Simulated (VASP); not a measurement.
# C (Fd-3m) in VASP: single point with LDA

Aim: the single point of C with LDA.

Everything below comes from runs of VASP 6.6.1. Logs are shortened: lines on timing, memory, paths and dates and some standing lists are left out, and cuts for length are marked.

### Step 1. Starting point

It takes space group Fd-3m (No. 227, cubic). The conventional cell has a = 3.567 Å, b = 3.567 Å, c = 3.567 Å, α = 90.00°, β = 90.00°, γ = 90.00°. C (site symmetry -43m) is surrounded by 4 C at 1.54 Å.

This isn't the form of C at room conditions, which is graphite.

### Step 2. Single point, LDA

File INCAR:

```
PREC = Accurate
ENCUT = 520
EDIFF = 1E-7
ISMEAR = 0
SIGMA = 0.01
LREAL = False
LASPH = True
NELM = 100
ALGO = Normal
ISIF = 2
LWAVE = False
LCHARG = False
GGA = CA
NBANDS = 11
LUSENCCL = False
```

File KPOINTS:

```
regular mesh
0
Gamma
  8 8 8
```

File POSCAR:

```
C
1.0
   -1.2610330201     -1.7833699997      1.2610330201
    1.2610330201     -1.7833699997      1.2610330201
    0.0000000000      0.0000000000      2.5220660402
C
2
Direct
    0.5000000000      0.5000000000      0.5000000000
    0.7500000000      0.7500000000      0.7500000000
```

Potentials or basis: VASP PAW LDA potentials, release 64 (C).

Run with:

```
> cat potpaw_LDA.64/C/POTCAR > POTCAR
> mpirun -np 1 vasp_std > vasp.out
```

OUTCAR:

```text
PREC = Accurate
   ENCUT = 520
   EDIFF = 1E-7
   ISMEAR = 0
   LREAL = False
   LASPH = True
   NELM = 100
   ISIF = 2
   GGA = CA

 ion  position               nearest neighbor table
   1  0.500  0.500  0.500-   2 1.54   2 1.54   2 1.54   2 1.54
   2  0.750  0.750  0.750-   1 1.54   1 1.54   1 1.54   1 1.54

  LATTYP: Found a face centered cubic cell.
 ALAT       =     3.5667399993

  Lattice vectors:

 A1 = (  -1.2610330201,  -1.7833699997,   1.2610330201)
 A2 = (   1.2610330201,  -1.7833699997,   1.2610330201)
 A3 = (   0.0000000000,   0.0000000000,   2.5220660402)

Analysis of symmetry for initial positions (statically):
=====================================================================
 Subroutine PRICEL returns:
 Original cell was already a primitive cell.

 Routine SETGRP: Setting up the symmetry group for a
 face centered cubic supercell.

 Subroutine GETGRP returns: Found 48 space group operations
 (whereof 24 operations were pure point group operations)
 out of a pool of 48 trial point group operations.

The static configuration has the point symmetry T_d .
 The point group associated with its full space group is O_h .

Analysis of symmetry for dynamics (positions and initial velocities):
=====================================================================
 Subroutine PRICEL returns:
 Original cell was already a primitive cell.

 Routine SETGRP: Setting up the symmetry group for a
 face centered cubic supercell.

 Subroutine GETGRP returns: Found 48 space group operations
 (whereof 24 operations were pure point group operations)
 out of a pool of 48 trial point group operations.

The dynamic configuration has the point symmetry T_d .
 The point group associated with its full space group is O_h .

 Subroutine INISYM returns: Found 48 space group operations
 (whereof 24 operations are pure point group operations),
 and found     1 'primitive' translations

----------------------------------------------------------------------------------------

                                     Primitive cell

  volume of cell :      11.3437

  direct lattice vectors                    reciprocal lattice vectors
    -1.261033020 -1.783370000  1.261033020    -0.396500323 -0.280368067  0.000000000
     1.261033020 -1.783370000  1.261033020     0.396500323 -0.280368067  0.000000000
     0.000000000  0.000000000  2.522066040     0.000000000  0.280368067  0.396500323

  length of vectors
     2.522066040  2.522066040  2.522066040     0.485611737  0.485611737  0.485611737

  position of ions in fractional coordinates (direct lattice)
     0.500000000  0.500000000  0.500000000
     0.750000000  0.750000000  0.750000000

  ion indices of the primitive-cell ions
   primitive index   ion index
                 1           1
                 2           2

----------------------------------------------------------------------------------------

 KPOINTS: regular mesh

Automatic generation of k-mesh.
 Grid dimensions read from file:
 generate k-points for:    8    8    8

 Generating k-lattice:

  Cartesian coordinates                     Fractional coordinates (reciprocal lattice)
    -0.049562540 -0.035046008  0.000000000     0.125000000  0.000000000  0.000000000
     0.049562540 -0.035046008  0.000000000     0.000000000  0.125000000  0.000000000
     0.000000000  0.035046008  0.049562540     0.000000000  0.000000000  0.125000000

  Length of vectors
     0.060701467  0.060701467  0.060701467

  Shift w.r.t. Gamma in fractional coordinates (k-lattice)
     0.000000000  0.000000000  0.000000000

 Subroutine IBZKPT returns following result:
 ===========================================

 Found     29 irreducible k-points:

 Following reciprocal coordinates:
            Coordinates               Weight
  0.000000  0.000000  0.000000      1.000000
  0.125000  0.000000  0.000000      8.000000
  0.250000  0.000000  0.000000      8.000000
  0.375000  0.000000  0.000000      8.000000
  0.500000  0.000000  0.000000      4.000000
  0.125000  0.125000  0.000000      6.000000
[... 16 lines left out ...]
  0.500000  0.250000  0.125000     48.000000
 -0.375000  0.250000  0.125000     24.000000
 [... further k-points ...]
   k-points           NKPTS =     29   k-points in BZ     NKDIM =     29   number of bands    NBANDS=     11
   number of dos      NEDOS =    301   number of ions     NIONS =      2
   total plane-waves  NPLWV =   8000
   dimension x,y,z NGX =    20 NGY =   20 NGZ =   20
   dimension x,y,z NGXF=    40 NGYF=   40 NGZF=   40
   ions per type =               2
   NGX,Y,Z   is equivalent  to a cutoff of  13.18, 13.18, 13.18 a.u.
   NGXF,Y,Z  is equivalent  to a cutoff of  26.37, 26.37, 26.37 a.u.
 SYSTEM =  unknown system
   PREC   = accura    normal or accurate (medium, high low for compatibility)
   ISTART =      0    job   : 0-new  1-cont  2-samecut
   ICHARG =      2    charge: 1-file 2-atom 10-const
   ISPIN  =      1    spin polarized calculation?
   LNONCOLLINEAR =      F non collinear calculations
   LSORBIT =      F    spin-orbit coupling
   LASPH  =      T    aspherical Exc in radial PAW
   ENCUT  =  520.0 eV  38.22 Ry    6.18 a.u.   4.69  4.69  4.69*2*pi/ulx,y,z
   NELM   =    100;   NELMIN=  2; NELMDL= -5     # of ELM steps
   EDIFF  = 0.1E-06   stopping-criterion for ELM
   LREAL  =      F    real-space projection
   EDIFFG = 0.1E-05   stopping-criterion for IOM
   NSW    =      0    number of steps for IOM
   IBRION =     -1    ionic relax: 0-MD 1-quasi-New 2-CG
   NFREE  =      0    steps in history (QN), initial steepest desc. (CG)
   ISIF   =      2    stress and relaxation
   ISYM   =      2    0-nonsym 1-usesym 2-fastsym
   POTIM  = 0.5000    time-step for ionic-motion
   TEBEG  =    0.0;   TEEND  =   0.0 temperature during run
   PSTRESS=    0.0 pullay stress
   NELECT =       8.0000    total number of electrons
   NUPDOWN=      -1.0000    fix difference up-down
   EMIN   =  10.00;   EMAX   =-10.00  energy-range for DOS
   EFERMI =   0.00;   METHOD = LEGACY
   ISMEAR =     0;   SIGMA  =   0.01  broadening in eV -4-tet -1-fermi 0-gaus
   EFERMI_NEDOS =   21; number of points for ismear=-14 and -15
   IALGO  =     38    algorithm
   IMIX   =      4    mixing-type and parameters
     AMIX     =   0.40;   BMIX     =  1.00
     AMIX_MAG =   1.60;   BMIX_MAG =  1.00
  volume/ion in A,a.u.               =       5.67        38.28
  Fermi-wavevector in a.u.,A,eV,Ry     =   1.457203  2.753714 28.891161  2.123440
  Thomas-Fermi vector in A             =   2.574032
   LORBIT       =      0    0 simple, 1 ext, 2 COOP (PROOUT), +10 PAW based schemes
   GGA     = CA    functional components
   LHFCALC =     F    Hartree Fock is set to
   AEXX    =    0.0000 exact exchange contribution
   IVDW    =     0    specifies the selected vdW correction
   LEPSILON=     F    determine dielectric tensor
   LRPA    =     F    only Hartree local field effects (RPA)
 non-spin polarized calculation
 Gauss-broadening in eV      SIGMA  =   0.01
  energy-cutoff  :      520.00
  volume of cell :       11.34
 maximum number of plane-waves:       314
   NGX =  9   NGY =  9   NGZ =  9

 number of electron       7.9999999 magnetization

 Free energy of the ion-electron system (eV)
  ---------------------------------------------------
  ext. energy  EPLUGINS =         0.00000000
  ---------------------------------------------------
  free energy    TOTEN  =       -20.23446847 eV

  energy without entropy =      -20.23446847  energy(sigma->0) =      -20.23446847

 E-fermi :   9.7713     XC(G=0): -13.4995

 val. band max:        9.7242308297   @ k =   0.0000   0.0000   0.0000
 cond. band min:      13.8233513504   @ k =   0.3750   0.3750   0.0000
 fundamental gap:      4.0991205208
 Fermi energy:         9.7712945621

 k-point     1 :       0.0000    0.0000    0.0000
  band No.  band energies     occupation
      1     -11.5947      2.00000
      2       9.7242      2.00000
      3       9.7242      2.00000
      4       9.7242      2.00000
      5      15.2665      0.00000
      6      15.2665      0.00000
      7      15.2665      0.00000
      8      23.2808      0.00000
      9      28.7274      0.00000
     10      36.3537      0.00000
     11      36.3538      0.00000

 k-point     2 :       0.1250    0.0000    0.0000
  band No.  band energies     occupation
      1     -11.1627      2.00000
      2       7.3352      2.00000
      3       9.0735      2.00000
      4       9.0735      2.00000
      5      16.1202      0.00000
      6      16.1202      0.00000
      7      16.5662      0.00000
      8      23.5741      0.00000
      9      29.3562      0.00000
     10      33.1408      0.00000
     11      33.1408      0.00000

 k-point     3 :       0.2500    0.0000    0.0000
  band No.  band energies     occupation
      1      -9.8796      2.00000
      2       3.1899      2.00000
      3       7.9844      2.00000
      4       7.9844      2.00000
      5      17.4488      0.00000
      6      17.4488      0.00000
      7      17.9171      0.00000
      8      24.3137      0.00000
      9      30.1187      0.00000
     10      32.0396      0.00000
     11      32.0396      0.00000
[... 267 lines left out ...]
 k-point    23 :       0.5000    0.2500    0.1250
  band No.  band energies     occupation
      1      -6.7219      2.00000
      2      -0.0372      2.00000
      3       3.4877      2.00000
      4       5.6531      2.00000
      5      17.6154      0.00000
      6      19.2946      0.00000
      7      22.1127      0.00000
      8      22.9455      0.00000
      9      29.5895      0.00000
     10      31.8680      0.00000
     11      35.6222      0.00000

 k-point    24 :      -0.3750    0.2500    0.1250
  band No.  band energies     occupation
      1      -4.7502      2.00000
      2      -2.6038      2.00000
      3       3.4669      2.00000
      4       5.0368      2.00000
      5      17.8965      0.00000
      6      19.1762      0.00000
      7      22.7595      0.00000
      8      24.4407      0.00000
      9      27.7782      0.00000
     10      33.3474      0.00000
     11      35.8650      0.00000

 [... further k-points ...]

------------------------ aborting loop because EDIFF is reached ----------------------------------------

  FORCE on cell =-STRESS in cart. coord.  units (eV):
  Direction    XX          YY          ZZ          XY          YZ          ZX
  --------------------------------------------------------------------------------------
  -------------------------------------------------------------------------------------
  Total       -0.8234423     -0.8234423     -0.8234423     -0.0000000      0.0000000      0.0000000
  in kB     -116.3025966   -116.3025966   -116.3025966     -0.0000000      0.0000000      0.0000000
  external PRESSURE =    -116.3025966 kB  Pullay stress =       0.0000000 kB

 VOLUME and BASIS-vectors are now :
 -----------------------------------------------------------------------------
  energy-cutoff  :      520.00
  volume of cell :       11.34
      direct lattice vectors                 reciprocal lattice vectors
    -1.261033020 -1.783370000  1.261033020    -0.396500323 -0.280368067  0.000000000
     1.261033020 -1.783370000  1.261033020     0.396500323 -0.280368067  0.000000000
     0.000000000  0.000000000  2.522066040     0.000000000  0.280368067  0.396500323

 POSITION                                       TOTAL-FORCE (eV/Angst)
 -----------------------------------------------------------------------------------
      0.00000     -1.78337      2.52207        -0.000000     -0.000000     -0.000000
      0.00000     -2.67505      3.78310         0.000000      0.000000      0.000000
 -----------------------------------------------------------------------------------
    total drift:                                0.000000     -0.000000     -0.000000

  FREE ENERGIE OF THE ION-ELECTRON SYSTEM (eV)
  ---------------------------------------------------
  free  energy   TOTEN  =       -20.2344684691 eV

  energy  without entropy=      -20.2344684691  energy(sigma->0) =      -20.23446847
```

It took 24 s on 1 × NVIDIA H100 80GB with 1 thread of Intel Xeon Platinum 8481C at 2.70GHz (Sapphire Rapids), shared host; peak memory 1.1 GiB.

What came out:

```
Free energy            : -20.2345 eV
Pressure               : -11.6 GPa
Band gap on the k mesh : 4.10 eV, indirect (least direct gap 5.54 eV)
```

Levels at points of the mesh, in eV from the valence-band top:
```tsv
k point	band 1	band 2	band 3	band 4	band 5	band 6	band 7	band 8	band 9
(0.00, 0.00, 0.00)	-21.32	0.00	0.00	0.00	5.54	5.54	5.54	13.56	19.00
(0.50, 0.00, 0.00)	-15.48	-13.36	-2.79	-2.79	8.38	8.38	9.01	15.41	21.52
(0.50, 0.50, 0.00)	-12.61	-12.61	-6.29	-6.29	4.70	4.70	16.63	16.63	22.93
```

A k mesh can miss the band edges. Expect the measured gap to be larger: semilocal functionals such as LDA lack the derivative discontinuity.
